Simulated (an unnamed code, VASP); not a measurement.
# SrCl2 in two plane-wave programs, part 2 of 2

Aim: how closely do two programs agree when they are given the same cell, functional and k mesh? The cell is taken from a series of runs on this material, whose earlier steps may have relaxed, scaled, displaced or heated it; both programs get it as it stands.

VASP 6.6.1 and the unnamed code.

So far. Step 5 (VASP: single point, PBE, pair 2): The run ends at a pressure of 2.30 GPa.

## Step 8: VASP: single point, r2SCAN

Level of this step: r2SCAN; plane waves and PAW (Sr_sv, Cl) (VASP).

With cell and atoms fixed, the geometry can't cause a difference; cores, projectors, grids and the points listed under the comparison can. The cell compared in this pair holds 84.90 Å³, against 82.35 Å³ for the pair before.

INCAR

```
SYSTEM = SrCl2
PREC = Accurate
ENCUT = 440
EDIFF = 1E-06
NELM = 120
ISMEAR = 0
SIGMA = 0.01
LREAL = .FALSE.
ALGO = Normal
METAGGA = R2SCAN
LASPH = .TRUE.
NBANDS = 18
LORBIT = 11
LWAVE = .FALSE.
LCHARG = .FALSE.
ISIF = 2
GGA_COMPAT = .FALSE.
EFERMI = MIDGAP
LMIXTAU = .TRUE.
KPAR = 2
```

POSCAR

```
SrCl2
1.0
    0.0000000000      3.4883500000      3.4883500000
    3.4883500000      0.0000000000      3.4883500000
    3.4883500000      3.4883500000      0.0000000000
Sr Cl
1 2
Direct
    0.0000000000      0.0000000000      0.0000000000
    0.7500000000      0.7500000000      0.7500000000
    0.2500000000      0.2500000000      0.2500000000
```

KPOINTS

```
Automatic mesh
0
Gamma
6 6 6
0 0 0
```

The projector-augmented-wave data sets are Sr_sv and Cl (PBE family, release 64).

Launch:

```
> mpirun -np 2 vasp_std
```

Numbers of over 12 decimals in the logs are rounded to 6 here.

Output:

```text
[banner, memory and clock lines left out]
running    2 mpi-ranks, on    1 nodes
[...]
|                                                                             |
|               ----> ADVICE to this user running VASP <----                  |
|                                                                             |
|     You enforced a specific xc type in the INCAR file but a different       |
|     [... a line on the potential file left out ...]
|     I HOPE YOU KNOW WHAT YOU ARE DOING!                                     |
|                                                                             |

 LDA part: xc-table for (None), standard interpolation
 POSCAR, INCAR and KPOINTS ok, starting setup
[...]
entering main loop
       N       E                     dE             d eps       ncg     rms          rms(c)
DAV:   1     0.106293449720E+03    0.10629E+03   -0.10790E+04   576   0.108E+03
DAV:   2    -0.339250218749E+02   -0.14022E+03   -0.13511E+03   762   0.224E+02
DAV:   3    -0.423069700622E+02   -0.83819E+01   -0.83538E+01   848   0.551E+01
DAV:   4    -0.425610566445E+02   -0.25409E+00   -0.25345E+00   886   0.797E+00
[...]
DAV:  22    -0.356897393108E+02   -0.91048E-05   -0.67768E-06   622   0.258E-02    0.172E-02
DAV:  23    -0.356897410931E+02   -0.17823E-05   -0.78113E-07   536   0.895E-03    0.102E-02
DAV:  24    -0.356897404968E+02    0.59631E-06   -0.32124E-06   622   0.109E-02
   1 F= -.35689740E+02 E0= -.35689740E+02  d E =0.000000E+00
```

From OUTCAR (step 8):

```text
  Total        0.1353824      0.1353824      0.1353824      0.0000000      0.0000000     -0.0000000
  in kB        2.5549520      2.5549520      2.5549520      0.0000000      0.0000000     -0.0000000
  external PRESSURE =       2.5549520 kB  Pullay stress =       0.0000000 kB

 POSITION                                       TOTAL-FORCE (eV/Angst)
 -----------------------------------------------------------------------------------
      0.00000      0.00000      0.00000        -0.000000      0.000000     -0.000000
      5.23252      5.23252      5.23252         0.000000      0.000000      0.000000
      1.74418      1.74418      1.74418        -0.000000     -0.000000      0.000000
 -----------------------------------------------------------------------------------
    total drift:                                0.000000      0.000000      0.000000

  FREE ENERGIE OF THE ION-ELECTRON SYSTEM (eV)
  ---------------------------------------------------
  free  energy   TOTEN  =       -35.6897404968 eV

  energy  without entropy=      -35.6897404968  energy(sigma->0) =      -35.68974050

[... 1 part as in an earlier step ...]

[... 2 further parts left out ...]
[key lines of the parts left out:]
E-fermi :   2.7633
```

The run ends at a pressure of 0.26 GPa.

## Step 9: unnamed code: single point, r2SCAN

The same cell, functional and mesh now go to the unnamed code, which takes its cutoff from its data sets.

The cell is taken from a series of runs on this material, whose earlier steps may have relaxed, scaled, displaced or heated it; both programs get it as it stands.

input.yaml

```yaml
crystal:
  lattice:
    - [0.0, 3.48835, 3.48835]
    - [3.48835, 0.0, 3.48835]
    - [3.48835, 3.48835, 0.0]
  atoms:
    - { symbol: Sr, position: [0.0, 0.0, 0.0] }
    - { symbol: Cl, position: [0.75, 0.75, 0.75] }
    - { symbol: Cl, position: [0.25, 0.25, 0.25] }
kpoints:
  mp_grid: { grid: [6, 6, 6] }
scf:
  occupations: { method: fixed }
hamiltonian:
  xc: r2scan
  pseudopotentials: { kind: paw }
output:
  optics:
    e_range: [0, 20]
    de: 0.05
    sigma: 0.1
    nscf_kmesh: { grid: [6, 6, 6] }
    bands: { spectra_wanted_up_to: 20 }
```

Launch:

```
> dft run input.yaml --threads 4 --pin off --max-ram 8192MiB --backend cpu --events-out ev --progress --plain --runs-dir out
```

Output:

```text
[...]
Crystal: 3 atoms, lattice volume = 84.897 Å³
Basis set: ecut = 500 eV, 2109 PW (Γ), exchange–correlation on 144×144×144 points (64 copies of the dense FFT grid, shifted against one another)
Bands: 16, of which v1, the nominal top of the filled ones, is band 12 counted from 1 (11 counted from 0)
Symmetry: 48 space group operations
[...]
k-points: 16 of 216
[...]
E sigma→0 (E₀):  -5730.715338 eV
Fermi energy:    2.725903 eV
[...]
--- Band table (eV; the first three rows and the last of 16) ---
  k-point 0: bands = [... 8 lower, 0.5801, 2.3802, 2.3802, 2.3802, 8.6937, 9.4230, 9.4230, 12.2729]
  k-point 1: bands = [... 8 lower, 0.7650, 2.0820, 2.2323, 2.2323, 9.2665, 9.6289, 9.6289, 11.3637]
  k-point 2: bands = [... 8 lower, 1.1191, 1.5698, 1.9000, 1.9000, 9.9474, 9.9474, 10.0878, 11.5083]
  k-point 15: bands = [... 8 lower, 1.1408, 1.8921, 2.3949, 2.6531, 9.1690, 10.5857, 10.6077, 10.8830]
[key lines of the parts left out:]
SCF converged after 8 iterations
Free energy (F): -5730.715338 eV
```

Elapsed: 5.7 s, on 4 threads of Intel Xeon Platinum 8559C (Emerald Rapids), shared host; peak memory 0.88 GiB.

## Step 10: Side by side

What differs besides the data sets and the points named for the pairs above, as far as they apply: VASP keeps PBE cores, the unnamed code makes them for the functional; the cutoff is 500 eV in the unnamed code and 440 eV in VASP. Total energies have different zeros and are not compared.

Both answers:

| quantity | unnamed code | VASP | difference |
| --- | --- | --- | --- |
| gap on the k mesh (eV) | 5.968 | 5.965 | +0.003 |

A gap on the mesh is an upper bound, since the band edges may lie between its points.

## Step 11: Outcome

| Item | Value |
| --- | --- |
| difference in gap on the k mesh (single point, PBE, pair 1) | 0.0051 eV |
| difference in gap on the k mesh (single point, PBE, pair 2) | 0.0096 eV |
| difference in gap on the k mesh (single point, r2SCAN) | 0.0028 eV |

**Reading.** The difference in gap on the k mesh is 0.0096 eV (single point, PBE, pair 2), within the 0.08 eV picked in this series as the mark of a large difference. 1 further pair of this series is not shown here. Such differences can come from data sets, numerical settings and the points named under the comparisons, not from the functional's error against experiment.

[Lines on the potential files, build, host, timing and source positions are cut from VASP's logs without a mark.]

[Logs are printed without paths, hosts, clocks, repeated set-up lines and the standing remarks that a program may print on its own settings, such as how far it seeks lower states.]

[Hosts, paths, dates, database ids (printed as entryN), source tags and the programs' standing remarks are cut or masked in the printed files.]

[VASP runs that did not converge can be left out without a line of their own.]
